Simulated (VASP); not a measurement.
# YCu5 (P6/mmm) in VASP: notebook, part 2 of 2

VASP 6.6.1.

## 5. Relaxation of shape and atoms at fixed volume, PBEsol (13.41 Å³/atom)

This run uses another cell than the first one, of 13.41 Å³/atom.

INCAR reads:

```
SYSTEM = YCu5
  PREC = Accurate
  ENCUT = 600
  EDIFF = 1E-6
  ISMEAR = 0
  SIGMA = 0.1
  LREAL = .False.
  LASPH = .True.
  NELM = 80
  ALGO = Fast
  ISIF = 4
  LWAVE = .False.
  LCHARG = .False.
  GGA = PS
  IBRION = 2
  NSW = 50
  EDIFFG = -0.01
```

KPOINTS reads:

```
regular mesh
0
Gamma
  12 12 10
  0 0 0
```

POSCAR reads:

```
YCu5
1.0
    4.8508881135      0.0000000000      0.0000000000
   -2.4254440568      4.2009923372      0.0000000000
    0.0000000000      0.0000000000      3.9490855376
Y Cu
1 5
Direct
    0.0000000000      0.0000000000      0.0000000000
    0.5000000000      0.0000000000      0.5000000000
    0.5000000000      0.5000000000      0.5000000000
    0.0000000000      0.5000000000      0.5000000000
    0.3333333333      0.6666666667      0.0000000000
    0.6666666667      0.3333333333      0.0000000000
```

Potentials or basis: VASP PAW PBE potentials, release 64 (Y_sv, Cu).

Command:

```
cat potpaw_PBE.64/Y_sv/POTCAR potpaw_PBE.64/Cu/POTCAR > POTCAR
mpirun -np 1 vasp_std > vasp.out
```

OUTCAR:

```text
SYSTEM = YCu5
   PREC = Accurate
   ENCUT = 600
   EDIFF = 1E-6
   ISMEAR = 0
   LREAL = .False.
   LASPH = .True.
   NELM = 80
   ISIF = 4
   GGA = PS
   IBRION = 2
   NSW = 50
   EDIFFG = -0.01

 ion  position               nearest neighbor table
   1  0.000  0.000  0.000-   5 2.80   6 2.80   6 2.80   5 2.80   6 2.80   5 2.80   3 3.13   3 3.13
                             3 3.13   3 3.13   2 3.13   2 3.13   2 3.13   2 3.13   4 3.13   4 3.13
   2  0.500  0.000  0.500-   5 2.42   6 2.42   5 2.42   6 2.42   4 2.43   4 2.43   3 2.43   3 2.43
                             1 3.13   1 3.13   1 3.13   1 3.13
   3  0.500  0.500  0.500-   5 2.42   6 2.42   5 2.42   6 2.42   4 2.43   4 2.43   2 2.43   2 2.43
                             1 3.13   1 3.13   1 3.13   1 3.13
   4  0.000  0.500  0.500-   5 2.42   6 2.42   5 2.42   6 2.42   2 2.43   2 2.43   3 2.43   3 2.43
                             1 3.13   1 3.13   1 3.13   1 3.13
   5  0.333  0.667  0.000-   4 2.42   4 2.42   2 2.42   2 2.42   3 2.42   3 2.42   1 2.80   1 2.80
                             1 2.80
   6  0.667  0.333  0.000-   4 2.42   4 2.42   2 2.42   2 2.42   3 2.42   3 2.42   1 2.80   1 2.80
                             1 2.80

  LATTYP: Found a hexagonal cell.
 ALAT       =     4.8508881135
 C/A-ratio  =     0.8140953667

  Lattice vectors:

 A1 = (   4.8508881135,   0.0000000000,   0.0000000000)
 A2 = (  -2.4254440568,   4.2009923372,   0.0000000000)
 A3 = (   0.0000000000,   0.0000000000,   3.9490855376)

Analysis of symmetry for initial positions (statically):
=====================================================================
 Subroutine PRICEL returns:
 Original cell was already a primitive cell.

 Routine SETGRP: Setting up the symmetry group for a
 hexagonal supercell.

 Subroutine GETGRP returns: Found 24 space group operations
 (whereof 24 operations were pure point group operations)
 out of a pool of 24 trial point group operations.

The static configuration has the point symmetry D_6h.

Analysis of symmetry for dynamics (positions and initial velocities):
=====================================================================
 Subroutine PRICEL returns:
 Original cell was already a primitive cell.

 Routine SETGRP: Setting up the symmetry group for a
 hexagonal supercell.

 Subroutine GETGRP returns: Found 24 space group operations
 (whereof 24 operations were pure point group operations)
 out of a pool of 24 trial point group operations.

The dynamic configuration has the point symmetry D_6h.

 Subroutine INISYM returns: Found 24 space group operations
 (whereof 24 operations are pure point group operations),
 and found     1 'primitive' translations

----------------------------------------------------------------------------------------

                                     Primitive cell

  volume of cell :      80.4766

  direct lattice vectors                    reciprocal lattice vectors
     4.850888113  0.000000000  0.000000000     0.206147818  0.119019498  0.000000000
    -2.425444057  4.200992337  0.000000000     0.000000000  0.238038996  0.000000000
     0.000000000  0.000000000  3.949085538     0.000000000  0.000000000  0.253223181

  length of vectors
     4.850888113  4.850888114  3.949085538     0.238038996  0.238038996  0.253223181

  position of ions in fractional coordinates (direct lattice)
[... 70 lines left out ...]
   number of dos      NEDOS =    301   number of ions     NIONS =      6
   total plane-waves  NPLWV =  51200
   dimension x,y,z NGX =    40 NGY =   40 NGZ =   32
   dimension x,y,z NGXF=    80 NGYF=   80 NGZF=   64
   ions per type =               1   5
   NGX,Y,Z   is equivalent  to a cutoff of  13.71, 13.71, 13.47 a.u.
   NGXF,Y,Z  is equivalent  to a cutoff of  27.42, 27.42, 26.94 a.u.
 SYSTEM =  YCu5
   PREC   = accura    normal or accurate (medium, high low for compatibility)
   ISTART =      0    job   : 0-new  1-cont  2-samecut
   ICHARG =      2    charge: 1-file 2-atom 10-const
   ISPIN  =      1    spin polarized calculation?
   LNONCOLLINEAR =      F non collinear calculations
   LSORBIT =      F    spin-orbit coupling
   LASPH  =      T    aspherical Exc in radial PAW
   ENCUT  =  600.0 eV  44.10 Ry    6.64 a.u.   9.69  9.69  7.89*2*pi/ulx,y,z
   NELM   =     80;   NELMIN=  2; NELMDL= -5     # of ELM steps
   EDIFF  = 0.1E-05   stopping-criterion for ELM
   LREAL  =      F    real-space projection
   EDIFFG = -.1E-01   stopping-criterion for IOM
   NSW    =     50    number of steps for IOM
   IBRION =      2    ionic relax: 0-MD 1-quasi-New 2-CG
   NFREE  =      1    steps in history (QN), initial steepest desc. (CG)
   ISIF   =      4    stress and relaxation
   ISYM   =      2    0-nonsym 1-usesym 2-fastsym
   POTIM  = 0.5000    time-step for ionic-motion
   TEBEG  =    0.0;   TEEND  =   0.0 temperature during run
   PSTRESS=    0.0 pullay stress
   NELECT =      66.0000    total number of electrons
   NUPDOWN=      -1.0000    fix difference up-down
   EMIN   =  10.00;   EMAX   =-10.00  energy-range for DOS
   EFERMI =   0.00;   METHOD = LEGACY
   ISMEAR =     0;   SIGMA  =   0.10  broadening in eV -4-tet -1-fermi 0-gaus
   EFERMI_NEDOS =   21; number of points for ismear=-14 and -15
   IALGO  =     68    algorithm
   IMIX   =      4    mixing-type and parameters
     AMIX     =   0.40;   BMIX     =  1.00
     AMIX_MAG =   1.60;   BMIX_MAG =  1.00
  volume/ion in A,a.u.               =      13.41        90.51
  Fermi-wavevector in a.u.,A,eV,Ry     =   1.532379  2.895777 31.949010  2.348186
  Thomas-Fermi vector in A             =   2.639593
   LORBIT       =      0    0 simple, 1 ext, 2 COOP (PROOUT), +10 PAW based schemes
   GGA     = PS    functional components
   LHFCALC =     F    Hartree Fock is set to
   AEXX    =    0.0000 exact exchange contribution
   IVDW    =     0    specifies the selected vdW correction
   LEPSILON=     F    determine dielectric tensor
   LRPA    =     F    only Hartree local field effects (RPA)
 conjugate gradient relaxation of ions
 non-spin polarized calculation
 RMM-DIIS sequential band-by-band and
 Gauss-broadening in eV      SIGMA  =   0.10
  energy-cutoff  :      600.00
  volume of cell :       80.48
 maximum number of plane-waves:      2710
 NGX is ok and might be reduce to    40
   NGX = 19   NGY = 19   NGZ = 15

--------------------------------------- Ionic step        1  -------------------------------------------

 number of electron      66.0000024 magnetization

 Free energy of the ion-electron system (eV)
  ---------------------------------------------------
  ext. energy  EPLUGINS =         0.00000000
  ---------------------------------------------------
  free energy    TOTEN  =       -29.34734116 eV

  energy without entropy =      -29.33097033  energy(sigma->0) =      -29.33915575

------------------------ aborting loop because EDIFF is reached ----------------------------------------

  FORCE on cell =-STRESS in cart. coord.  units (eV):
  Direction    XX          YY          ZZ          XY          YZ          ZX
  --------------------------------------------------------------------------------------
  -------------------------------------------------------------------------------------
  Total        4.7434875      4.7434875      5.0266965     -0.0000000      0.0000000      0.0000000
  in kB       94.4362325     94.4362325    100.0745299     -0.0000000      0.0000000      0.0000000
  external PRESSURE =      96.3156650 kB  Pullay stress =       0.0000000 kB
[... 107 lines left out ...]
--------------------------------------- Ionic step        4  -------------------------------------------

 number of electron      66.0000030 magnetization

 Free energy of the ion-electron system (eV)
  ---------------------------------------------------
  ext. energy  EPLUGINS =         0.00000000
  ---------------------------------------------------
  free energy    TOTEN  =       -29.34776296 eV

  energy without entropy =      -29.33142911  energy(sigma->0) =      -29.33959604

 E-fermi :   7.2085     XC(G=0): -12.4523

 val. band max:        7.2056183670   @ k =   0.3333   0.2500   0.5000
 cond. band min:       7.2110186393   @ k =   0.4167   0.0000   0.1000
 fundamental gap:      0.0054002723
 Fermi energy:         7.2084630459

 k-point     1 :       0.0000    0.0000    0.0000
  band No.  band energies     occupation
      1     -35.1477      2.00000
      2     -15.2412      2.00000
      3     -15.2412      2.00000
      4     -15.1900      2.00000
      5      -1.9165      2.00000
      6       1.6442      2.00000
[... 997 lines left out ...]
     38      10.5467      0.00000
     39      11.6611      0.00000

 [... further k-points ...]

------------------------ aborting loop because EDIFF is reached ----------------------------------------

  FORCE on cell =-STRESS in cart. coord.  units (eV):
  Direction    XX          YY          ZZ          XY          YZ          ZX
  --------------------------------------------------------------------------------------
  -------------------------------------------------------------------------------------
  Total        4.8374786      4.8374786      4.8257821     -0.0000000     -0.0000000      0.0000000
  in kB       96.3074651     96.3074651     96.0746042     -0.0000000     -0.0000000      0.0000000
  external PRESSURE =      96.2298448 kB  Pullay stress =       0.0000000 kB
[... 21 lines left out ...]
  FREE ENERGIE OF THE ION-ELECTRON SYSTEM (eV)
  ---------------------------------------------------
  free  energy   TOTEN  =       -29.3477629647 eV

  energy  without entropy=      -29.3314291080  energy(sigma->0) =      -29.33959604

 reached required accuracy - stopping structural energy minimisation
```

Wall time 36 min (1 thread of Intel Xeon 8259CL, shared host); peak memory 0.53 GiB.

What came out:

```
Free energy               : -29.3478 eV
Energy gained by relaxing : 0.1 meV/atom
Ionic steps               : 4
Pressure after relaxing   : 9.6 GPa
Band gap on the k mesh    : zero (bands 33 and 34 overlap by 1.74 eV)
```

Step by step:
```
step  energy change (eV)  largest force (eV/Å)  pressure (GPa)  volume (Å³)
   1              0.0000                0.0000            9.63        80.48
   2             -0.0003                0.0000            9.60        80.48
   3             -0.0004                0.0000            9.66        80.48
   4             -0.0004                0.0000            9.62        80.48
```

Final structure:
```cif
data_structure
_symmetry_space_group_name_H-M 'P 1'
_symmetry_Int_Tables_number 1
_cell_length_a 4.8439
_cell_length_b 4.8439
_cell_length_c 3.9605
_cell_angle_alpha 90.000
_cell_angle_beta 90.000
_cell_angle_gamma 120.000
_cell_volume 80.48
loop_
_atom_site_label
_atom_site_type_symbol
_atom_site_fract_x
_atom_site_fract_y
_atom_site_fract_z
_atom_site_occupancy
Y1 Y 0.00000 0.00000 0.00000 1
Cu1 Cu 0.50000 0.00000 0.50000 1
Cu2 Cu 0.50000 0.50000 0.50000 1
Cu3 Cu 0.00000 0.50000 0.50000 1
Cu4 Cu 0.33333 0.66667 0.00000 1
Cu5 Cu 0.66667 0.33333 0.00000 1
```

Levels at points of the mesh, in eV from the Fermi level:
```csv
k point,band 31,band 32,band 33,band 34,band 35,band 36
"(0.00, 0.00, 0.00)",-0.39,-0.01,-0.01,0.18,0.92,1.51
"(0.50, 0.00, 0.00)",-1.85,-0.99,0.02,0.81,1.65,2.11
"(0.00, 0.00, 0.50)",-1.75,-0.94,-0.94,-0.29,0.00,0.00
"(0.50, 0.00, 0.50)",-1.83,-1.77,-1.39,0.66,1.12,1.14
```

Caveat: the PAW data sets were made with another functional, which shifts forces and pressure a little.

## 6. Relaxation of shape and atoms at fixed volume, PBEsol (15.13 Å³/atom)

This run uses another cell than the first one, of 15.13 Å³/atom.

INCAR reads:

```
SYSTEM = YCu5
ALGO = Fast ; EDIFF = 1E-6
EDIFFG = -0.01 ; ENCUT = 600
GGA = PS ; IBRION = 2
ISIF = 4 ; ISMEAR = 0
LASPH = .TRUE. ; LCHARG = .FALSE.
LREAL = .FALSE. ; LWAVE = .FALSE.
NELM = 60 ; NSW = 50
PREC = Accurate ; SIGMA = 0.1
```

KPOINTS reads:

```
k-points
0
G
  12 12 10
  0 0 0
```

POSCAR, as its differences from that of step 5:

```diff
@@ -2,5 +2,5 @@
 1.0
-    4.8508881135      0.0000000000      0.0000000000
-   -2.4254440568      4.2009923372      0.0000000000
-    0.0000000000      0.0000000000      3.9490855376
+    5.0585862598      0.0000000000      0.0000000000
+   -2.5292931299      4.3808642082      0.0000000000
+    0.0000000000      0.0000000000      4.0950456513
 Y Cu
```

Potentials or basis: VASP PAW PBE potentials, release 64 (Y_sv, Cu).

Command:

```
cat potpaw_PBE.64/Y_sv/POTCAR potpaw_PBE.64/Cu/POTCAR > POTCAR
mpirun -np 1 vasp_std > vasp.out
```

Wall time 13 min (1 thread of Oxide Virtual Turin-like, shared host); peak memory 0.54 GiB.

The run converged. Its results:

| Property | Result |
| --- | --- |
| Free energy | -29.4112 eV |
| Pressure after relaxing | -5.9 GPa |
| Band gap on the k mesh | zero (bands 33 and 34 overlap by 1.71 eV) |

Stress tensor (GPa, compression positive):
```
-5.88  0.00  0.00
 0.00 -5.88  0.00
 0.00  0.00 -6.01
```

Final structure:
```
Y Cu
1.0
     5.05859    0.00000    0.00000
    -2.52929    4.38086    0.00000
     0.00000    0.00000    4.09505
Y Cu
1 5
Direct
  0.00000 0.00000 0.00000
  0.50000 0.00000 0.50000
  0.50000 0.50000 0.50000
  0.00000 0.50000 0.50000
  0.33333 0.66667 0.00000
  0.66667 0.33333 0.00000
```

Levels at points of the mesh, in eV from the Fermi level:
| k point | band 30 | band 31 | band 32 | band 33 | band 34 | band 35 | band 36 | band 37 |
| --- | --- | --- | --- | --- | --- | --- | --- | --- |
| (0.00, 0.00, 0.00) | -1.63 | -0.43 | -0.02 | -0.02 | 0.40 | 0.83 | 1.39 | 1.39 |
| (0.50, 0.00, 0.00) | -2.28 | -1.70 | -0.89 | -0.12 | 0.87 | 1.50 | 1.93 | 2.85 |
| (0.00, 0.00, 0.50) | -1.70 | -1.63 | -0.69 | -0.69 | -0.11 | 0.11 | 0.11 | 4.07 |
| (0.50, 0.00, 0.50) | -1.73 | -1.69 | -1.65 | -1.29 | 0.58 | 1.02 | 1.07 | 2.32 |

Caveat: the PAW data sets were made with another functional, which shifts forces and pressure a little.

## 7. The runs side by side

```csv
task,cell,cutoff (eV),gap on the mesh (eV),pressure (GPa)
single point,"a = 4.902, b = 4.902, c = 3.991 Å, angles 90.0, 90.0, 120.0°, 6 atoms",520,none,4.6
single point,"a = 5.010, b = 5.010, c = 4.056 Å, angles 90.0, 90.0, 120.0°, 6 atoms",520,none,-3.0
single point,"a = 5.060, b = 5.060, c = 4.092 Å, angles 90.0, 90.0, 120.0°, 6 atoms",520,none,-6.0
relaxation of shape and atoms at fixed volume,"relaxed from a = 4.851, b = 4.851, c = 3.949 Å, angles 90.0, 90.0, 120.0°, 6 atoms",600,none,9.6
relaxation of shape and atoms at fixed volume,"relaxed from a = 5.059, b = 5.059, c = 4.095 Å, angles 90.0, 90.0, 120.0°, 6 atoms",600,none,-5.9
```

Alike in all rows: level PBEsol; potentials or basis VASP PAW PBE potentials, release 64 (Y_sv, Cu); no spin polarisation; k mesh 12 × 12 × 10; smearing gaussian 0.1 eV.

Caveats: the PAW data sets were made with another functional, which shifts forces and pressure a little; the cell stands under tension (at least some runs); the cell stands under pressure (at least some runs).

Absolute energies hang on the potentials; compare differences alone.
